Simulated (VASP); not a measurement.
# A VASP study of VSe2 (r2SCAN): structure first, properties next, part 6 of 6

How well does r2SCAN reproduce what experiment finds for VSe2? The cell is relaxed first, and properties follow on it. The start is a cell from a database of measured crystal structures.

VASP 6.6.1, plane waves and PAW; the level of theory is named at each step.

Still holding for the runs below: The cell holds one magnetic atom, so no antiferromagnetic order fits into it. The k-mesh is coarse for a metal.

So far, moment of the cell, from the last line of the log (μB): step 2 (full relaxation (r2SCAN)) 1.06; step 6 (total and projected DOS (r2SCAN)) 1.05; step 8 (independent-particle dielectric function (r2SCAN)) 1.06; step 9 (volume scan with r2SCAN) 1.05; step 10 (volume scan with r2SCAN (run 2)) 1.06.

The database entry behind the starting cell differs from later determinations by our own check (c about 0.5 % long), so it need not match the best structure at ambient conditions.

## 14. Volume scan with r2SCAN (run 6)

Level of this step: r2SCAN, spin-polarised from a ferromagnetic start; plane waves and PAW (V_sv, Se) (VASP).

The input, INCAR:

```
SYSTEM = VSe2
PREC = Accurate
ENCUT = 400
EDIFF = 1E-06
NELM = 100
ISMEAR = 0
SIGMA = 0.05
LREAL = .FALSE.
ALGO = Normal
METAGGA = R2SCAN
LASPH = .TRUE.
NBANDS = 20
ISPIN = 2
MAGMOM = 1.33 -0.149 -0.149
LMAXMIX = 4
LORBIT = 11
LWAVE = .FALSE.
LCHARG = .FALSE.
KPAR = 2
ISIF = 2
```

The input, POSCAR:

```
VSe2
1.0
    3.4627401262      0.0000000000      0.0000000000
   -1.7313700630      2.9988209160      0.0000000000
    0.0000000000      0.0000000000      6.3940157578
V Se
1 2
Direct
    0.0000000000      0.0000000000      0.0000000000
    0.3333333333      0.6666666667      0.2425331786
    0.6666666667      0.3333333333      0.7574668214
```

The input, KPOINTS:

```
Automatic mesh
0
Gamma
8 8 4
0 0 0
```

PAW data sets: V_sv and Se (PBE family, release 64).

The run is started by

```bash
> mpirun -np 2 vasp_std
```

Output:

```text
[... set-up lines as in an earlier step ...]
 entering main loop
       N       E                     dE             d eps       ncg     rms          rms(c)
DAV:   1     0.131063806264E+03    0.13106E+03   -0.10736E+04  3040   0.978E+02
DAV:   2    -0.444339247983E+02   -0.17550E+03   -0.17018E+03  3116   0.287E+02
DAV:   3    -0.536750237087E+02   -0.92411E+01   -0.91397E+01  3300   0.639E+01
DAV:   4    -0.537791411872E+02   -0.10412E+00   -0.10404E+00  3184   0.725E+00
[...]
DAV:  23    -0.452598302093E+02   -0.71394E-05   -0.15943E-06  1652   0.774E-03    0.114E-03
DAV:  24    -0.452598313270E+02   -0.11177E-05   -0.85467E-07  1504   0.458E-03    0.627E-04
DAV:  25    -0.452598313088E+02    0.18204E-07   -0.22219E-07  1476   0.237E-03
   1 F= -.45259831E+02 E0= -.45259000E+02  d E =-.166296E-02  mag=     1.0625
```

Run time: 67 s. Hardware: 2 MPI ranks of Intel Xeon 6975P-C (Granite Rapids), shared host; peak memory 0.41 GiB; 2.2 min of CPU time.

From OUTCAR (step 14):

```text
  Total       -1.2222548     -1.2222548     -1.3198230     -0.0000000      0.0000000      0.0000000
  in kB      -29.4936273    -29.4936273    -31.8479993     -0.0000000      0.0000000      0.0000000
  external PRESSURE =     -30.2784180 kB  Pullay stress =       0.0000000 kB

 POSITION                                       TOTAL-FORCE (eV/Angst)
 -----------------------------------------------------------------------------------
      0.00000      0.00000      0.00000         0.000000      0.000000      0.000000
     -0.00000      1.99921      1.55076        -0.000000      0.000000     -0.382833
      1.73137      0.99961      4.84325         0.000000     -0.000000      0.382833
 -----------------------------------------------------------------------------------
    total drift:                               -0.000000     -0.000000     -0.000000

  FREE ENERGIE OF THE ION-ELECTRON SYSTEM (eV)
  ---------------------------------------------------
  free  energy   TOTEN  =       -45.2598313088 eV

  energy  without entropy=      -45.2581683535  energy(sigma->0) =      -45.25899983

 magnetization (x)
# of ion       s       p       d       tot
------------------------------------------
    1        0.023   0.009   1.354   1.387
    2       -0.002  -0.173   0.006  -0.169
    3       -0.002  -0.173   0.006  -0.169
--------------------------------------------------
tot          0.019  -0.337   1.367   1.049

[... 1 part as in an earlier step ...]

[... 2 further parts left out ...]
[key lines of the parts left out:]
E-fermi :   4.1118
```

Spin moment in the PAW sphere by atom:

| atom | spin moment in the PAW sphere (μB) |
| --- | --- |
| V1 | 1.39 |
| Se2 | -0.17 |
| Se3 | -0.17 |

The pressure falls from -1.59 to -3.03 GPa.

The run ends at a pressure of -3.03 GPa, with forces up to 0.38 eV/Å.

## 15. Volume scan with r2SCAN (run 7)

A prediction first. A parabola through the 6 pressures of evenly scaled cells so far, P = 0.02 -85.8 t +202 t² GPa with t = ln(V/V₁) and V₁ the volume at scale 1, gives -4.29 GPa at t = +0.0583.

INCAR is that of step 14.

The input, POSCAR:

```
VSe2
1.0
    3.4847963905      0.0000000000      0.0000000000
   -1.7423981952      3.0179222011      0.0000000000
    0.0000000000      0.0000000000      6.4347430708
V Se
1 2
Direct
    0.0000000000      0.0000000000      0.0000000000
    0.3333333333      0.6666666667      0.2425331786
    0.6666666667      0.3333333333      0.7574668214
```

KPOINTS is that of step 14.

The run is started by

```bash
> mpirun -np 2 vasp_std
```

Output:

```text
[... set-up lines as in an earlier step ...]
 entering main loop
       N       E                     dE             d eps       ncg     rms          rms(c)
DAV:   1     0.126929820681E+03    0.12693E+03   -0.10705E+04  3080   0.971E+02
DAV:   2    -0.443676222785E+02   -0.17130E+03   -0.16551E+03  3076   0.285E+02
DAV:   3    -0.537309897898E+02   -0.93634E+01   -0.92339E+01  3304   0.633E+01
DAV:   4    -0.538447877677E+02   -0.11380E+00   -0.11372E+00  3156   0.736E+00
[...]
DAV:  22    -0.452330478543E+02   -0.63234E-05   -0.32435E-07  1556   0.546E-03    0.153E-03
DAV:  23    -0.452330505463E+02   -0.26920E-05   -0.41950E-07  1484   0.385E-03    0.691E-04
DAV:  24    -0.452330511023E+02   -0.55597E-06   -0.27913E-07  1492   0.262E-03
   1 F= -.45233051E+02 E0= -.45232078E+02  d E =-.194568E-02  mag=     1.0625
```

The job ended after 67 s (2 MPI ranks; peak memory 0.41 GiB).

From OUTCAR (step 15):

```text
  Total       -1.7709762     -1.7709762     -1.9133661     -0.0000000      0.0000000     -0.0000000
  in kB      -41.9282417    -41.9282417    -45.2993541     -0.0000000      0.0000000     -0.0000000
  external PRESSURE =     -43.0519458 kB  Pullay stress =       0.0000000 kB

 POSITION                                       TOTAL-FORCE (eV/Angst)
 -----------------------------------------------------------------------------------
      0.00000      0.00000      0.00000        -0.000000      0.000000     -0.000000
     -0.00000      2.01195      1.56064         0.000000      0.000000     -0.550523
      1.74240      1.00597      4.87410        -0.000000      0.000000      0.550523
 -----------------------------------------------------------------------------------
    total drift:                               -0.000000     -0.000000      0.000000

  FREE ENERGIE OF THE ION-ELECTRON SYSTEM (eV)
  ---------------------------------------------------
  free  energy   TOTEN  =       -45.2330511023 eV

  energy  without entropy=      -45.2311054269  energy(sigma->0) =      -45.23207826

 magnetization (x)
# of ion       s       p       d       tot
------------------------------------------
    1        0.023   0.009   1.382   1.415
    2       -0.002  -0.183   0.006  -0.178
    3       -0.002  -0.183   0.006  -0.178
--------------------------------------------------
tot          0.019  -0.356   1.394   1.058

[... 1 part as in an earlier step ...]

[... 2 further parts left out ...]
[key lines of the parts left out:]
E-fermi :   3.8994
```

The pressure falls from -3.03 to -4.31 GPa. The parabola predicted -4.29 GPa, +0.01 GPa off.

## 16. Comparing the runs

Times are for 2 MPI ranks of Intel Xeon 6975P-C (Granite Rapids), shared host. The series side by side:

| no. | volume scale | energy above the lowest point (meV/atom) | pressure (GPa) | time | memory (GiB) |
| --- | --- | --- | --- | --- | --- |
| 1 | 0.94 | 26.18 | 6.089 | 47 s | 0.39 |
| 2 | 0.96 | 11.88 | 3.912 | 58 s | 0.41 |
| 3 | 0.98 | 3.34 | 1.819 | 53 s | 0.4 |
| 4 | 1 | 0 | 0.01230 | 59 s | 0.4 |
| 5 | 1.02 | 1.35 | -1.594 | 68 s | 0.41 |
| 6 | 1.04 | 6.71 | -3.028 | 67 s | 0.41 |
| 7 | 1.06 | 15.68 | -4.305 | 67 s | 0.41 |

## 17. Fit for r2SCAN

This step: Birch-Murnaghan fit, r2SCAN; plane waves and PAW (VASP 6.6.1).

This step runs nothing: it gathers the runs above.

Numbers from this step:

```
pressure derivative of the bulk modulus : 4.998
r.m.s. error of the fit                 : 2.28e-5 eV/atom
minimum inside the sampled range        : yes
bulk modulus                            : 84.76 GPa
equilibrium volume of the fit           : 21.37 Å³/atom
```

The energy above the fitted minimum by volume:

| volume (Å³/atom) | energy above the fitted minimum (eV/atom) |
| --- | --- |
| 20.00 | 0.0262 |
| 20.43 | 0.0119 |
| 20.86 | 0.00340 |
| 21.28 | 5.6e-5 |
| 21.71 | 0.00141 |
| 22.13 | 0.00676 |
| 22.56 | 0.0157 |

The fitted volume lies +0.41 % from the relaxed one. At a finite cutoff and mesh the minimum of the energy and the zero of the stress don't quite coincide, and the relaxation stops at a threshold. The atoms bear forces along the scan, since they were held; freeing them would lower the modulus.

## 18. Outcome

```yaml
relaxed_volume: 21.28 Å³/atom
relaxed_conventional_cell_a_b_c: 3.418, 3.418, 6.311 Å; angles 90.0, 90.0, 120.0°
space_group_after_relaxing_within_0p02_a: P-3m1 (No. 164)
moment_of_the_cell_8x8x4_mesh: 1.06 μB
largest_site_moment_8x8x4_mesh: 1.33 μB on V1
band_gap: none, a metal
dos_at_the_fermi_level: 1.08 states/eV/cell
bulk_modulus_from_the_fit: 84.8 GPa
volume_from_the_fit: 21.4 Å³/atom
```

With r2SCAN, VSe2 relaxes to 21.28 Å³/atom in space group P-3m1, comes out as a metal, keeps moments of up to 1.33 μB (8×8×4 mesh) and has a bulk modulus of 84.8 GPa at fixed shape and positions, an upper bound. Against the listed cell the volume lies +6.8 % (a +1.9 %, c +2.9 %). Not obtained: vibrations at Γ (r2SCAN), because the run did not converge. Band structure (r2SCAN), spin up: Of the bands kept, 2 cross the Fermi level on this path. Band structure (r2SCAN), spin down: Of the bands kept, 2 cross the Fermi level on this path. Spin-orbit coupling is left out; it would split some degenerate bands. The k-sampling is coarse for a metal, so the Fermi level, moments, pressures and the shape of the cell carry errors. Only the typed magnetic starts were tried, so the magnetic ground state may differ and with it the other results. The bonds form layers, and without a dispersion term the spacing between them, and what depends on it, is unreliable. No search among competing phases was made, and a listed structure need not be the one stable at ambient conditions. All values are for a static lattice at zero temperature.

Computed beside measured:

```
              quantity  measured          r2SCAN
lattice constant a (Å)     3.356  3.418 (+1.8 %)
lattice constant c (Å)     6.104  6.311 (+3.4 %)
```

Measured values from arxiv:0808.1334 (2008).

How well it matches: The lattice constant a is off by +1.8 %. The lattice constant c is off by +3.4 %. The magnetic state of these runs (an ordered one) need not be that of the sample, so the match is not graded. Zero-point motion and thermal expansion are not in the computed lattice constants.

[Lines on the potential files, build, host, timing and source positions are cut from VASP's logs without a mark.]

[Logs are printed without paths, hosts, clocks, repeated set-up lines and the standing remarks that a program may print on its own settings, such as how far it seeks lower states.]

[Hosts, paths, dates, database ids (printed as entryN), source tags and the programs' standing remarks are cut or masked in the printed files.]

[A measured line is paired with the nearest computed mode of its activity, which favours agreement.]

[In band tables of VASP the shares of atoms and orbitals are scaled to a sum of 1 inside the atoms' spheres.]
